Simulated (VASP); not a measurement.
# ScAu3 (Fm-3m) in VASP: further runs

The runs below take ScAu3 through single point, with PBEsol+D3(BJ).

All numbers are computed with VASP 6.6.1; they aren't measurements. Logs are shortened: lines on timing, memory, paths and dates and some standing lists are left out, and cuts for length are marked.

## 1. The cell of the first run

Symmetry: Fm-3m, No. 225, cubic system. Conventional cell: a = 6.629 Å, b = 6.629 Å, c = 6.629 Å, α = 90.00°, β = 90.00°, γ = 90.00°. Within 3.8 Å of Sc (site symmetry m-3m) lie 14 Au at 2.87 to 3.31 Å. Within 3.8 Å of Au (site symmetry -43m) lie 4 Sc at 2.87 Å and 10 Au at 2.87 to 3.31 Å. Within 3.8 Å of Au (site symmetry m-3m) lie 8 Au at 2.87 Å and 6 Sc at 3.31 Å.

## 2. Single point, PBEsol+D3(BJ)

INCAR

```
SYSTEM = ScAu3
ALGO     = Normal         ! electronic algorithm
EDIFF    = 1E-6           ! SCF threshold, eV
ENCUT    = 520            ! plane-wave cutoff, eV
GGA      = PS             ! functional
ISIF     = 2              ! what is computed and relaxed
ISMEAR   = -1             ! smearing method
IVDW     = 12             ! dispersion correction
LASPH    = .TRUE.         ! aspherical terms in the spheres
LCHARG   = .TRUE.         ! write CHGCAR
LELF     = .TRUE.         ! ELF
LREAL    = .FALSE.        ! projectors in reciprocal space
LVHAR    = .TRUE.       
LWAVE    = .FALSE.        ! write WAVECAR
NBANDS   = 30             ! bands
NELM     = 80             ! most SCF steps
PREC     = Accurate       ! precision mode
SIGMA    = 0.15           ! smearing width, eV
```

KPOINTS

```
k-points
0
G
  5 5 5
  0 0 0
```

POSCAR

```
ScAu3
1.0
    0.0000000000      3.3144903600      3.3144903600
    3.3144903600      0.0000000000      3.3144903600
    3.3144903600      3.3144903600      0.0000000000
Sc Au
1 3
Direct
    0.0000000000      0.0000000000      0.0000000000
    0.2500000000      0.2500000000      0.2500000000
    0.7500000000      0.7500000000      0.7500000000
    0.5000000000      0.5000000000      0.5000000000
```

Potentials or basis: VASP PAW PBE potentials, release 64 (Sc_sv, Au).

On the command line:

```sh
$ cat potpaw_PBE.64/Sc_sv/POTCAR potpaw_PBE.64/Au/POTCAR > POTCAR
$ mpirun -np 1 vasp_std > vasp.out
```

OUTCAR:

```text
SYSTEM = ScAu3
   EDIFF = 1E-6
   ENCUT = 520
   GGA = PS
   ISIF = 2
   ISMEAR = -1
   IVDW = 12
   LASPH = .TRUE.
   LREAL = .FALSE.
   NELM = 80
   PREC = Accurate
 IVDW          = 12

 ion  position               nearest neighbor table
   1  0.000  0.000  0.000-   3 2.87   3 2.87   3 2.87   2 2.87   2 2.87   2 2.87   3 2.87   2 2.87
                             4 3.31   4 3.31   4 3.31   4 3.31   4 3.31   4 3.31
   2  0.250  0.250  0.250-   1 2.87   1 2.87   1 2.87   4 2.87   4 2.87   4 2.87   4 2.87   1 2.87
                             3 3.31   3 3.31   3 3.31   3 3.31   3 3.31   3 3.31
   3  0.750  0.750  0.750-   4 2.87   4 2.87   4 2.87   1 2.87   1 2.87   1 2.87   4 2.87   1 2.87
                             2 3.31   2 3.31   2 3.31   2 3.31   2 3.31   2 3.31
   4  0.500  0.500  0.500-   2 2.87   2 2.87   2 2.87   3 2.87   3 2.87   3 2.87   3 2.87   2 2.87
                             1 3.31   1 3.31   1 3.31   1 3.31   1 3.31   1 3.31

  LATTYP: Found a face centered cubic cell.
 ALAT       =     6.6289807200

  Lattice vectors:

 A1 = (   0.0000000000,   3.3144903600,   3.3144903600)
 A2 = (   3.3144903600,   0.0000000000,   3.3144903600)
 A3 = (   3.3144903600,   3.3144903600,   0.0000000000)

Analysis of symmetry for initial positions (statically):
=====================================================================
 Subroutine PRICEL returns:
 Original cell was already a primitive cell.

 Routine SETGRP: Setting up the symmetry group for a
 face centered cubic supercell.

 Subroutine GETGRP returns: Found 48 space group operations
 (whereof 48 operations were pure point group operations)
 out of a pool of 48 trial point group operations.

The static configuration has the point symmetry O_h .

Analysis of symmetry for dynamics (positions and initial velocities):
=====================================================================
 Subroutine PRICEL returns:
 Original cell was already a primitive cell.

 Routine SETGRP: Setting up the symmetry group for a
 face centered cubic supercell.

 Subroutine GETGRP returns: Found 48 space group operations
 (whereof 48 operations were pure point group operations)
 out of a pool of 48 trial point group operations.

The dynamic configuration has the point symmetry O_h .

 Subroutine INISYM returns: Found 48 space group operations
 (whereof 48 operations are pure point group operations),
 and found     1 'primitive' translations

----------------------------------------------------------------------------------------

                                     Primitive cell

  volume of cell :      72.8250

  direct lattice vectors                    reciprocal lattice vectors
     0.000000000  3.314490360  3.314490360    -0.150852754  0.150852754  0.150852754
     3.314490360  0.000000000  3.314490360     0.150852754 -0.150852754  0.150852754
     3.314490360  3.314490360  0.000000000     0.150852754  0.150852754 -0.150852754

  length of vectors
     4.687397219  4.687397219  4.687397219     0.261284635  0.261284635  0.261284635

  position of ions in fractional coordinates (direct lattice)
     0.000000000  0.000000000  0.000000000
     0.250000000  0.250000000  0.250000000
     0.750000000  0.750000000  0.750000000
     0.500000000  0.500000000  0.500000000

  ion indices of the primitive-cell ions
   primitive index   ion index
                 1           1
                 2           2
                 3           3
                 4           4

----------------------------------------------------------------------------------------

 KPOINTS: k-points

Automatic generation of k-mesh.
 Grid dimensions read from file:
 generate k-points for:    5    5    5

 Generating k-lattice:

  Cartesian coordinates                     Fractional coordinates (reciprocal lattice)
    -0.030170551  0.030170551  0.030170551     0.200000000  0.000000000  0.000000000
     0.030170551 -0.030170551  0.030170551     0.000000000  0.200000000  0.000000000
     0.030170551  0.030170551 -0.030170551     0.000000000  0.000000000  0.200000000

  Length of vectors
     0.052256927  0.052256927  0.052256927

  Shift w.r.t. Gamma in fractional coordinates (k-lattice)
     0.000000000  0.000000000  0.000000000

 Subroutine IBZKPT returns following result:
 ===========================================

 Found     10 irreducible k-points:

 Following reciprocal coordinates:
            Coordinates               Weight
  0.000000  0.000000  0.000000      1.000000
  0.200000  0.000000  0.000000      8.000000
  0.400000  0.000000  0.000000      8.000000
  0.200000  0.200000  0.000000      6.000000
  0.400000  0.200000  0.000000     24.000000
 -0.400000  0.200000  0.000000     24.000000
 -0.200000  0.200000  0.000000     12.000000
  0.400000  0.400000  0.000000      6.000000
 -0.400000  0.400000  0.000000     12.000000
 -0.400000  0.400000  0.200000     24.000000
   k-points           NKPTS =     10   k-points in BZ     NKDIM =     10   number of bands    NBANDS=     30
   number of dos      NEDOS =    301   number of ions     NIONS =      4
   total plane-waves  NPLWV =  46656
   dimension x,y,z NGX =    36 NGY =   36 NGZ =   36
   dimension x,y,z NGXF=    72 NGYF=   72 NGZF=   72
   ions per type =               1   3
   NGX,Y,Z   is equivalent  to a cutoff of  12.77, 12.77, 12.77 a.u.
   NGXF,Y,Z  is equivalent  to a cutoff of  25.54, 25.54, 25.54 a.u.
 SYSTEM =  ScAu3
   PREC   = accura    normal or accurate (medium, high low for compatibility)
   ISTART =      0    job   : 0-new  1-cont  2-samecut
   ICHARG =      2    charge: 1-file 2-atom 10-const
   ISPIN  =      1    spin polarized calculation?
   LNONCOLLINEAR =      F non collinear calculations
   LSORBIT =      F    spin-orbit coupling
   LASPH  =      T    aspherical Exc in radial PAW
   ENCUT  =  520.0 eV  38.22 Ry    6.18 a.u.   8.72  8.72  8.72*2*pi/ulx,y,z
   NELM   =     80;   NELMIN=  2; NELMDL= -5     # of ELM steps
   EDIFF  = 0.1E-05   stopping-criterion for ELM
   LREAL  =      F    real-space projection
   EDIFFG = 0.1E-04   stopping-criterion for IOM
   NSW    =      0    number of steps for IOM
   IBRION =     -1    ionic relax: 0-MD 1-quasi-New 2-CG
   NFREE  =      0    steps in history (QN), initial steepest desc. (CG)
   ISIF   =      2    stress and relaxation
   ISYM   =      2    0-nonsym 1-usesym 2-fastsym
   POTIM  = 0.5000    time-step for ionic-motion
   TEBEG  =    0.0;   TEEND  =   0.0 temperature during run
   PSTRESS=    0.0 pullay stress
   NELECT =      44.0000    total number of electrons
   NUPDOWN=      -1.0000    fix difference up-down
   EMIN   =  10.00;   EMAX   =-10.00  energy-range for DOS
   EFERMI =   0.00;   METHOD = LEGACY
   ISMEAR =    -1;   SIGMA  =   0.15  broadening in eV -4-tet -1-fermi 0-gaus
   EFERMI_NEDOS =   21; number of points for ismear=-14 and -15
   IALGO  =     38    algorithm
   IMIX   =      4    mixing-type and parameters
     AMIX     =   0.40;   BMIX     =  1.00
     AMIX_MAG =   1.60;   BMIX_MAG =  1.00
  volume/ion in A,a.u.               =      18.21       122.86
  Fermi-wavevector in a.u.,A,eV,Ry     =   1.383988  2.615358 26.060906  1.915423
  Thomas-Fermi vector in A             =   2.508534
   LORBIT       =      0    0 simple, 1 ext, 2 COOP (PROOUT), +10 PAW based schemes
   GGA     = PS    functional components
   LHFCALC =     F    Hartree Fock is set to
   AEXX    =    0.0000 exact exchange contribution
   IVDW    =    12    specifies the selected vdW correction
   LEPSILON=     F    determine dielectric tensor
   LRPA    =     F    only Hartree local field effects (RPA)
 non-spin polarized calculation
  energy-cutoff  :      520.00
  volume of cell :       72.82
 maximum number of plane-waves:      1984
   NGX = 17   NGY = 17   NGZ = 17

 number of electron      43.9999999 magnetization

 Free energy of the ion-electron system (eV)
  ---------------------------------------------------
  ext. energy  EPLUGINS =         0.00000000
  ---------------------------------------------------
  free energy    TOTEN  =       -20.83365904 eV

  energy without entropy =      -20.68145269  energy(sigma->0) =      -20.75755586

 E-fermi :   7.9567     XC(G=0): -12.1992

 val. band max:        7.7517433305   @ k =   0.4000   0.4000   0.0000
 cond. band min:       7.9819532053   @ k =  -0.4000   0.4000   0.0000
 fundamental gap:      0.2302098748
 Fermi energy:         7.9566586966

 k-point     1 :       0.0000    0.0000    0.0000
  band No.  band energies     occupation
      1     -41.8433      2.00000
      2     -20.5554      2.00000
      3     -20.5554      2.00000
      4     -20.5554      2.00000
      5      -1.0032      2.00000
      6       1.6980      2.00000
[... 22 lines left out ...]
     29      13.8939      0.00000
     30      13.8939      0.00000

 k-point     2 :       0.2000    0.0000    0.0000
  band No.  band energies     occupation
      1     -41.8431      2.00000
      2     -20.5583      2.00000
      3     -20.5556      2.00000
      4     -20.5556      2.00000
      5      -0.5061      2.00000
      6       1.9270      2.00000
[... 22 lines left out ...]
     29      14.0837      0.00000
     30      14.0837      0.00000

 k-point     3 :       0.4000    0.0000    0.0000
  band No.  band energies     occupation
      1     -41.8427      2.00000
      2     -20.5628      2.00000
      3     -20.5558      2.00000
      4     -20.5558      2.00000
      5       0.7224      2.00000
      6       2.2439      2.00000
[... 22 lines left out ...]
     29      13.8103      0.00000
     30      14.1354      0.00000

 k-point     4 :       0.2000    0.2000    0.0000
  band No.  band energies     occupation
      1     -41.8430      2.00000
      2     -20.5592      2.00000
      3     -20.5556      2.00000
      4     -20.5556      2.00000
      5      -0.3419      2.00000
      6       1.9574      2.00000
[... 154 lines left out ...]
     29      12.8552      0.00000
     30      13.1908      0.00000

 k-point     9 :      -0.4000    0.4000    0.0000
  band No.  band energies     occupation
      1     -41.8425      2.00000
      2     -20.5631      2.00000
      3     -20.5576      2.00000
      4     -20.5558      2.00000
      5       1.3620      2.00000
      6       1.5656      2.00000
[... 22 lines left out ...]
     29      12.9421      0.00000
     30      14.6610      0.00000

 k-point    10 :      -0.4000    0.4000    0.2000
  band No.  band energies     occupation
      1     -41.8425      2.00000
      2     -20.5616      2.00000
      3     -20.5585      2.00000
      4     -20.5561      2.00000
      5       1.3244      2.00000
      6       1.6844      2.00000
[... 22 lines left out ...]
     29      14.3342      0.00000
     30      14.3993      0.00000

------------------------ aborting loop because EDIFF is reached ----------------------------------------

 Edisp (eV)   -2.30628

 E8    (eV) :    -1.5791

  FORCE on cell =-STRESS in cart. coord.  units (eV):
  Direction    XX          YY          ZZ          XY          YZ          ZX
  --------------------------------------------------------------------------------------
  -------------------------------------------------------------------------------------
  Total      -4.17228    -4.17228    -4.17228     0.00000    -0.00000     0.00000
  in kB     -91.79182   -91.79182   -91.79182     0.00000    -0.00000     0.00000
  external pressure =      -91.79 kB  Pullay stress =        0.00 kB

 VOLUME and BASIS-vectors are now :
 -----------------------------------------------------------------------------
  energy-cutoff  :      520.00
  volume of cell :       72.82
      direct lattice vectors                 reciprocal lattice vectors
     0.000000000  3.314490360  3.314490360    -0.150852754  0.150852754  0.150852754
     3.314490360  0.000000000  3.314490360     0.150852754 -0.150852754  0.150852754
     3.314490360  3.314490360  0.000000000     0.150852754  0.150852754 -0.150852754

 POSITION                                       TOTAL-FORCE (eV/Angst)
 -----------------------------------------------------------------------------------
      0.00000      0.00000      0.00000         0.000000     -0.000000      0.000000
      1.65725      1.65725      1.65725        -0.000000     -0.000000      0.000000
      4.97174      4.97174      4.97174        -0.000000      0.000000     -0.000000
      3.31449      3.31449      3.31449         0.000000     -0.000000      0.000000
 -----------------------------------------------------------------------------------
    total drift:                                0.000000      0.000000      0.000000

  FREE ENERGIE OF THE ION-ELECTRON SYSTEM (eV)
  ---------------------------------------------------
  free  energy   TOTEN  =       -23.1399385159 eV

  energy  without entropy=      -22.9877321676  energy(sigma->0) =      -23.06383534
```

Wall time 20 s (1 thread of Intel Xeon Platinum 8488C (Sapphire Rapids), shared host); peak memory 0.21 GiB.

Results:

```yaml
Free_energy: -23.1399 eV
Pressure: -9.2 GPa
Band_gap_on_the_k_mesh: zero (bands 22 and 23 overlap by 1.45 eV)
Dispersion_energy_per_atom: -0.577 eV
```

Caveat: three body term missing; the PAW data sets were made with another functional, which shifts forces and pressure a little; spin-orbit coupling is left out, which moves the levels of the heavy elements.

(Continued in part 2 of 2.)
